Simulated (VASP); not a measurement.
# LuB2Rh3 (P6/mmm) in VASP: further runs

The runs below take LuB2Rh3 through single point, with PBEsol.

Everything below comes from runs of VASP 6.6.1. Logs are shortened: lines on timing, memory, paths and dates and some standing lists are left out, and cuts for length are marked.

### 1 The cell of the first run

It takes space group P6/mmm (No. 191, hexagonal). Conventional cell: a = 5.355 Å, b = 5.355 Å, c = 3.091 Å, α = 90.00°, β = 90.00°, γ = 120.00°. Within 4.1 Å of Lu (site symmetry 6/mmm) lie 2 Lu at 3.09 Å and 12 Rh at 3.09 Å and 6 B at 3.09 Å. B (site symmetry -6m2) has 6 Rh at 2.19 Å within 2.9 Å. Within 2.9 Å of Rh (site symmetry mmm) lie 4 B at 2.19 Å and 4 Rh at 2.68 Å.

### 2 Single point, PBEsol

Contents of INCAR:

```
PREC = Accurate ; ENCUT = 520
EDIFF = 1E-6 ; ISMEAR = -1
SIGMA = 0.15 ; LREAL = False
LASPH = True ; NELM = 100
ALGO = Normal ; ISIF = 2
LWAVE = False ; LCHARG = False
GGA = PS ; NBANDS = 47
```

Contents of KPOINTS:

```
Automatic mesh
0
Gamma
  5 5 7
```

Contents of POSCAR:

```
LuB2Rh3
1.0
    5.3553427255      0.0000000000      0.0000000000
   -2.6776763179      4.6378660798      0.0000000000
    0.0000000000      0.0000000000      3.0908271927
Lu B Rh
1 2 3
Direct
    0.0000000000      0.0000000000      0.5000000000
    0.3333333333      0.6666666667      0.5000000000
    0.6666666667      0.3333333333      0.5000000000
    0.5000000000      0.5000000000      0.0000000000
    0.5000000000      0.0000000000      0.0000000000
    0.0000000000      0.5000000000      0.0000000000
```

Potentials or basis: VASP PAW PBE potentials, release 64 (Lu, B, Rh_pv).

The run is started by

```console
$ cat potpaw_PBE.64/Lu/POTCAR potpaw_PBE.64/B/POTCAR potpaw_PBE.64/Rh_pv/POTCAR > POTCAR
$ mpirun -np 1 vasp_std > vasp.out
```

OUTCAR:

```text
PREC = Accurate
   ENCUT = 520
   EDIFF = 1E-6
   ISMEAR = -1
   LREAL = False
   LASPH = True
   NELM = 100
   ISIF = 2
   GGA = PS

 ion  position               nearest neighbor table
   1  0.000  0.000  0.500-   5 3.09   5 3.09   5 3.09   5 3.09   4 3.09   4 3.09   4 3.09   4 3.09
                             6 3.09   6 3.09   6 3.09   6 3.09
   2  0.333  0.667  0.500-   6 2.19   6 2.19   4 2.19   4 2.19   5 2.19   5 2.19
   3  0.667  0.333  0.500-   6 2.19   6 2.19   4 2.19   4 2.19   5 2.19   5 2.19
   4  0.500  0.500  0.000-   2 2.19   3 2.19   2 2.19   3 2.19   6 2.68   6 2.68   5 2.68   5 2.68
                             1 3.09   1 3.09   1 3.09   1 3.09
   5  0.500  0.000  0.000-   2 2.19   3 2.19   2 2.19   3 2.19   6 2.68   6 2.68   4 2.68   4 2.68
                             1 3.09   1 3.09   1 3.09   1 3.09
   6  0.000  0.500  0.000-   2 2.19   3 2.19   2 2.19   3 2.19   4 2.68   4 2.68   5 2.68   5 2.68
                             1 3.09   1 3.09   1 3.09   1 3.09

  LATTYP: Found a hexagonal cell.
 ALAT       =     5.3553427255
 C/A-ratio  =     0.5771483453

  Lattice vectors:

 A1 = (   5.3553427255,   0.0000000000,   0.0000000000)
 A2 = (  -2.6776763179,   4.6378660798,   0.0000000000)
 A3 = (   0.0000000000,   0.0000000000,   3.0908271927)

Analysis of symmetry for initial positions (statically):
=====================================================================
 Subroutine PRICEL returns:
 Original cell was already a primitive cell.

 Routine SETGRP: Setting up the symmetry group for a
 hexagonal supercell.

 Subroutine GETGRP returns: Found 24 space group operations
 (whereof 24 operations were pure point group operations)
 out of a pool of 24 trial point group operations.

The static configuration has the point symmetry D_6h.

Analysis of symmetry for dynamics (positions and initial velocities):
=====================================================================
 Subroutine PRICEL returns:
 Original cell was already a primitive cell.

 Routine SETGRP: Setting up the symmetry group for a
 hexagonal supercell.

 Subroutine GETGRP returns: Found 24 space group operations
 (whereof 24 operations were pure point group operations)
 out of a pool of 24 trial point group operations.

The dynamic configuration has the point symmetry D_6h.

 Subroutine INISYM returns: Found 24 space group operations
 (whereof 24 operations are pure point group operations),
 and found     1 'primitive' translations

----------------------------------------------------------------------------------------

                                     Primitive cell

  volume of cell :      76.7680

  direct lattice vectors                    reciprocal lattice vectors
     5.355342725  0.000000000  0.000000000     0.186729412  0.107808401  0.000000000
    -2.677676318  4.637866080  0.000000000     0.000000000  0.215616403  0.000000000
     0.000000000  0.000000000  3.090827193     0.000000000  0.000000000  0.323537984

  length of vectors
     5.355342725  5.355348003  3.090827193     0.215616615  0.215616403  0.323537984

  position of ions in fractional coordinates (direct lattice)
     0.000000000  0.000000000  0.500000000
     0.333333333  0.666666667  0.500000000
     0.666666667  0.333333333  0.500000000
     0.500000000  0.500000000  0.000000000
     0.500000000  0.000000000  0.000000000
     0.000000000  0.500000000  0.000000000

  ion indices of the primitive-cell ions
   primitive index   ion index
                 1           1
                 2           2
                 3           3
                 4           4
                 5           5
                 6           6

----------------------------------------------------------------------------------------

 KPOINTS: Automatic mesh

Automatic generation of k-mesh.
 Grid dimensions read from file:
 generate k-points for:    5    5    7

 Generating k-lattice:

  Cartesian coordinates                     Fractional coordinates (reciprocal lattice)
     0.037345882  0.021561680  0.000000000     0.200000000  0.000000000  0.000000000
     0.000000000  0.043123281  0.000000000     0.000000000  0.200000000  0.000000000
     0.000000000  0.000000000  0.046219712     0.000000000  0.000000000  0.142857143

  Length of vectors
     0.043123323  0.043123281  0.046219712

  Shift w.r.t. Gamma in fractional coordinates (k-lattice)
     0.000000000  0.000000000  0.000000000

 Subroutine IBZKPT returns following result:
 ===========================================

 Found     20 irreducible k-points:

 Following reciprocal coordinates:
            Coordinates               Weight
  0.000000  0.000000  0.000000      1.000000
  0.200000  0.000000  0.000000      6.000000
  0.400000  0.000000  0.000000      6.000000
  0.200000  0.200000  0.000000      6.000000
  0.400000  0.200000  0.000000      6.000000
  0.000000  0.000000  0.142857      2.000000
[... 12 lines left out ...]
  0.200000  0.200000  0.428571     12.000000
  0.400000  0.200000  0.428571     12.000000
   k-points           NKPTS =     20   k-points in BZ     NKDIM =     20   number of bands    NBANDS=     47
   number of dos      NEDOS =    301   number of ions     NIONS =      6
   total plane-waves  NPLWV =  38400
   dimension x,y,z NGX =    40 NGY =   40 NGZ =   24
   dimension x,y,z NGXF=    80 NGYF=   80 NGZF=   48
   ions per type =               1   2   3
   NGX,Y,Z   is equivalent  to a cutoff of  12.42, 12.42, 12.91 a.u.
   NGXF,Y,Z  is equivalent  to a cutoff of  24.83, 24.83, 25.82 a.u.
 SYSTEM =  unknown system
   PREC   = accura    normal or accurate (medium, high low for compatibility)
   ISTART =      0    job   : 0-new  1-cont  2-samecut
   ICHARG =      2    charge: 1-file 2-atom 10-const
   ISPIN  =      1    spin polarized calculation?
   LNONCOLLINEAR =      F non collinear calculations
   LSORBIT =      F    spin-orbit coupling
   LASPH  =      T    aspherical Exc in radial PAW
   ENCUT  =  520.0 eV  38.22 Ry    6.18 a.u.   9.96  9.96  5.75*2*pi/ulx,y,z
   NELM   =    100;   NELMIN=  2; NELMDL= -5     # of ELM steps
   EDIFF  = 0.1E-05   stopping-criterion for ELM
   LREAL  =      F    real-space projection
   EDIFFG = 0.1E-04   stopping-criterion for IOM
   NSW    =      0    number of steps for IOM
   IBRION =     -1    ionic relax: 0-MD 1-quasi-New 2-CG
   NFREE  =      0    steps in history (QN), initial steepest desc. (CG)
   ISIF   =      2    stress and relaxation
   ISYM   =      2    0-nonsym 1-usesym 2-fastsym
   POTIM  = 0.5000    time-step for ionic-motion
   TEBEG  =    0.0;   TEEND  =   0.0 temperature during run
   PSTRESS=    0.0 pullay stress
   NELECT =      76.0000    total number of electrons
   NUPDOWN=      -1.0000    fix difference up-down
   EMIN   =  10.00;   EMAX   =-10.00  energy-range for DOS
   EFERMI =   0.00;   METHOD = LEGACY
   ISMEAR =    -1;   SIGMA  =   0.15  broadening in eV -4-tet -1-fermi 0-gaus
   EFERMI_NEDOS =   21; number of points for ismear=-14 and -15
   IALGO  =     38    algorithm
   IMIX   =      4    mixing-type and parameters
     AMIX     =   0.40;   BMIX     =  1.00
     AMIX_MAG =   1.60;   BMIX_MAG =  1.00
  volume/ion in A,a.u.               =      12.79        86.34
  Fermi-wavevector in a.u.,A,eV,Ry     =   1.631621  3.083317 36.221256  2.662187
  Thomas-Fermi vector in A             =   2.723727
   LORBIT       =      0    0 simple, 1 ext, 2 COOP (PROOUT), +10 PAW based schemes
   GGA     = PS    functional components
   LHFCALC =     F    Hartree Fock is set to
   AEXX    =    0.0000 exact exchange contribution
   IVDW    =     0    specifies the selected vdW correction
   LEPSILON=     F    determine dielectric tensor
   LRPA    =     F    only Hartree local field effects (RPA)
 non-spin polarized calculation
  energy-cutoff  :      520.00
  volume of cell :       76.77
 maximum number of plane-waves:      2077
 NGX is ok and might be reduce to    40
   NGX = 19   NGY = 19   NGZ = 11

 number of electron      76.0000025 magnetization

 Free energy of the ion-electron system (eV)
  ---------------------------------------------------
  ext. energy  EPLUGINS =         0.00000000
  ---------------------------------------------------
  free energy    TOTEN  =       -47.91100245 eV

  energy without entropy =      -47.74636833  energy(sigma->0) =      -47.82868539

 E-fermi :   8.7437     XC(G=0): -13.2876

 val. band max:        8.6970741088   @ k =   0.0000   0.0000   0.2857
 cond. band min:       8.7990260392   @ k =   0.0000   0.0000   0.4286
 fundamental gap:      0.1019519305
 Fermi energy:         8.7437344235

 k-point     1 :       0.0000    0.0000    0.0000
  band No.  band energies     occupation
      1     -47.3557      2.00000
      2     -38.5274      2.00000
      3     -38.0964      2.00000
      4     -38.0964      2.00000
      5     -38.0253      2.00000
      6     -37.9552      2.00000
[... 39 lines left out ...]
     46      14.7800      0.00000
     47      14.7839      0.00000

 k-point     2 :       0.2000    0.0000    0.0000
  band No.  band energies     occupation
      1     -47.3558      2.00000
      2     -38.4867      2.00000
      3     -38.1176      2.00000
      4     -38.0795      2.00000
      5     -38.0194      2.00000
      6     -37.9611      2.00000
[... 39 lines left out ...]
     46      14.4626      0.00000
     47      14.6425      0.00000

 k-point     3 :       0.4000    0.0000    0.0000
  band No.  band energies     occupation
      1     -47.3560      2.00000
      2     -38.3967      2.00000
      3     -38.1772      2.00000
      4     -38.0487      2.00000
      5     -38.0058      2.00000
      6     -37.9748      2.00000
[... 39 lines left out ...]
     46      14.2731      0.00000
     47      14.4419      0.00000

 k-point     4 :       0.2000    0.2000    0.0000
  band No.  band energies     occupation
      1     -47.3560      2.00000
      2     -38.4166      2.00000
      3     -38.1673      2.00000
      4     -38.0510      2.00000
      5     -38.0092      2.00000
      6     -37.9714      2.00000
[... 739 lines left out ...]
     46      14.0144      0.00000
     47      14.6201      0.00000

 k-point    19 :       0.2000    0.2000    0.4286
  band No.  band energies     occupation
      1     -47.3150      2.00000
      2     -38.4055      2.00000
      3     -38.1568      2.00000
      4     -38.1078      2.00000
      5     -38.0663      2.00000
      6     -38.0483      2.00000
[... 39 lines left out ...]
     46      14.4028      0.00000
     47      14.5063      0.00000

 k-point    20 :       0.4000    0.2000    0.4286
  band No.  band energies     occupation
      1     -47.3150      2.00000
      2     -38.3293      2.00000
      3     -38.2232      2.00000
      4     -38.0952      2.00000
      5     -38.0792      2.00000
      6     -38.0483      2.00000
[... 39 lines left out ...]
     46      14.1192      0.00000
     47      14.7752      0.00000

------------------------ aborting loop because EDIFF is reached ----------------------------------------

  FORCE on cell =-STRESS in cart. coord.  units (eV):
  Direction    XX          YY          ZZ          XY          YZ          ZX
  --------------------------------------------------------------------------------------
  -------------------------------------------------------------------------------------
  Total       -1.0842130     -1.0842146     -0.7104532      0.0000012      0.0000000      0.0000000
  in kB      -22.6279396    -22.6279712    -14.8274295      0.0000242      0.0000000      0.0000000
  external PRESSURE =     -20.0277801 kB  Pullay stress =       0.0000000 kB

 VOLUME and BASIS-vectors are now :
 -----------------------------------------------------------------------------
  energy-cutoff  :      520.00
  volume of cell :       76.77
      direct lattice vectors                 reciprocal lattice vectors
     5.355342725  0.000000000  0.000000000     0.186729412  0.107808401  0.000000000
    -2.677676318  4.637866080  0.000000000     0.000000000  0.215616403  0.000000000
     0.000000000  0.000000000  3.090827193     0.000000000  0.000000000  0.323537984

 POSITION                                       TOTAL-FORCE (eV/Angst)
 -----------------------------------------------------------------------------------
      0.00000      0.00000      1.54541        -0.000000      0.000000      0.000000
     -0.00000      3.09191      1.54541        -0.000000     -0.000000      0.000000
      2.67767      1.54596      1.54541         0.000000      0.000000      0.000000
      1.33883      2.31893      0.00000        -0.000000      0.000000      0.000000
      2.67767      0.00000      0.00000        -0.000000      0.000000      0.000000
     -1.33884      2.31893      0.00000        -0.000000      0.000000      0.000000
 -----------------------------------------------------------------------------------
    total drift:                               -0.000000      0.000000     -0.000000

  FREE ENERGIE OF THE ION-ELECTRON SYSTEM (eV)
  ---------------------------------------------------
  free  energy   TOTEN  =       -47.9110024522 eV

  energy  without entropy=      -47.7463683282  energy(sigma->0) =      -47.82868539
```

Wall time 56 s (1 thread of Intel Xeon Platinum 8488C (Sapphire Rapids), shared host); peak memory 0.23 GiB.

What came out:

- Free energy: -47.9110 eV
- Pressure: -2.0 GPa
- Band gap on the k mesh: zero (band 38 reaches 9.03 eV, above the bottom of band 39 at 8.34 eV)

Caveat: the PAW data sets were made with another functional, which shifts forces and pressure a little; spin-orbit coupling is left out, which moves the levels of the heavy elements.

### 3 Single point, PBEsol

This run uses another cell than the first one, of 13.15 Å³/atom, 1.027 times its volume.

Contents of INCAR:

```
  PREC = Accurate
  ENCUT = 520
  EDIFF = 1E-6
  ISMEAR = -1
  SIGMA = 0.15
  LREAL = F
  LASPH = T
  NELM = 60
  ALGO = Normal
  ISIF = 2
  LWAVE = F
  LCHARG = T
  GGA = PS
  LELF = T
  LVHAR = T
  NBANDS = 47
```

Contents of KPOINTS:

```
regular mesh
0
Gamma
  5 5 7
```

Edit POSCAR of step 2 so:

```diff
@@ -2,5 +2,5 @@
 1.0
-    5.3553427255      0.0000000000      0.0000000000
-   -2.6776763179      4.6378660798      0.0000000000
-    0.0000000000      0.0000000000      3.0908271927
+    5.4038100000      0.0000000000      0.0000000000
+   -2.7019100000      4.6798400000      0.0000000000
+    0.0000000000      0.0000000000      3.1188000000
 Lu B Rh
```

Potentials or basis: VASP PAW PBE potentials, release 64 (Lu, B, Rh_pv).

The run is started by

```console
$ cat potpaw_PBE.64/Lu/POTCAR potpaw_PBE.64/B/POTCAR potpaw_PBE.64/Rh_pv/POTCAR > POTCAR
$ mpirun -np 1 vasp_std > vasp.out
```

OUTCAR:

```text
PREC = Accurate
   ENCUT = 520
   EDIFF = 1E-6
   ISMEAR = -1
   LREAL = F
   LASPH = T
   NELM = 60
   ISIF = 2
   GGA = PS

 ion  position               nearest neighbor table
   1  0.000  0.000  0.500-   5 3.12   5 3.12   5 3.12   5 3.12   4 3.12   4 3.12   4 3.12   4 3.12
                             6 3.12   6 3.12   6 3.12   6 3.12
   2  0.333  0.667  0.500-   6 2.21   6 2.21   4 2.21   4 2.21   5 2.21   5 2.21
   3  0.667  0.333  0.500-   6 2.21   6 2.21   4 2.21   4 2.21   5 2.21   5 2.21
   4  0.500  0.500  0.000-   2 2.21   3 2.21   2 2.21   3 2.21   6 2.70   6 2.70   5 2.70   5 2.70
                             1 3.12   1 3.12   1 3.12   1 3.12
   5  0.500  0.000  0.000-   2 2.21   3 2.21   2 2.21   3 2.21   6 2.70   6 2.70   4 2.70   4 2.70
                             1 3.12   1 3.12   1 3.12   1 3.12
   6  0.000  0.500  0.000-   2 2.21   3 2.21   2 2.21   3 2.21   4 2.70   4 2.70   5 2.70   5 2.70
                             1 3.12   1 3.12   1 3.12   1 3.12

  LATTYP: Found a hexagonal cell.
 ALAT       =     5.4038100000
 C/A-ratio  =     0.5771483453

  Lattice vectors:

 A1 = (   5.4038100000,   0.0000000000,   0.0000000000)
 A2 = (  -2.7019100000,   4.6798400000,   0.0000000000)
 A3 = (   0.0000000000,   0.0000000000,   3.1188000000)
[... 181 lines left out ...]
 fundamental gap:      0.0645085601
 Fermi energy:         8.3977974387

 k-point     1 :       0.0000    0.0000    0.0000
  band No.  band energies     occupation
      1     -47.7673      2.00000
      2     -38.7592      2.00000
      3     -38.3623      2.00000
      4     -38.3623      2.00000
      5     -38.2952      2.00000
      6     -38.2321      2.00000
[... 989 lines left out ...]
     46      13.6143      0.00000
     47      14.2823      0.00000

------------------------ aborting loop because EDIFF is reached ----------------------------------------

  FORCE on cell =-STRESS in cart. coord.  units (eV):
  Direction    XX          YY          ZZ          XY          YZ          ZX
  --------------------------------------------------------------------------------------
  -------------------------------------------------------------------------------------
  Total       -3.9553546     -3.9553602     -3.5528642      0.0000042      0.0000000      0.0000000
  in kB      -80.3484328    -80.3485448    -72.1723064      0.0000858      0.0000000      0.0000000
  external PRESSURE =     -77.6230947 kB  Pullay stress =       0.0000000 kB

 VOLUME and BASIS-vectors are now :
 -----------------------------------------------------------------------------
  energy-cutoff  :      520.00
  volume of cell :       78.87
      direct lattice vectors                 reciprocal lattice vectors
     5.403810000  0.000000000  0.000000000     0.185054619  0.106841457  0.000000000
    -2.701910000  4.679840000  0.000000000     0.000000000  0.213682519  0.000000000
     0.000000000  0.000000000  3.118800000     0.000000000  0.000000000  0.320636142

 POSITION                                       TOTAL-FORCE (eV/Angst)
 -----------------------------------------------------------------------------------
      0.00000      0.00000      1.55940         0.000000      0.000000      0.000000
     -0.00000      3.11989      1.55940        -0.000000     -0.000000     -0.000000
      2.70190      1.55995      1.55940         0.000000      0.000000      0.000000
      1.35095      2.33992      0.00000         0.000000      0.000000      0.000000
      2.70191      0.00000      0.00000         0.000000      0.000000      0.000000
     -1.35095      2.33992      0.00000         0.000000      0.000000      0.000000
 -----------------------------------------------------------------------------------
    total drift:                               -0.000000      0.000000     -0.000000

  FREE ENERGIE OF THE ION-ELECTRON SYSTEM (eV)
  ---------------------------------------------------
  free  energy   TOTEN  =       -47.8477246912 eV

  energy  without entropy=      -47.6779730231  energy(sigma->0) =      -47.76284886
```

It took 56 s on 1 thread of Intel Xeon Platinum 8488C (Sapphire Rapids), shared host; peak memory 0.23 GiB.

Results:

* Free energy: -47.8477 eV
* Pressure: -7.8 GPa
* Band gap on the k mesh: zero (band 38 reaches 8.68 eV, above the bottom of band 39 at 8.05 eV)

Caveat: the PAW data sets were made with another functional, which shifts forces and pressure a little; spin-orbit coupling is left out, which moves the levels of the heavy elements.
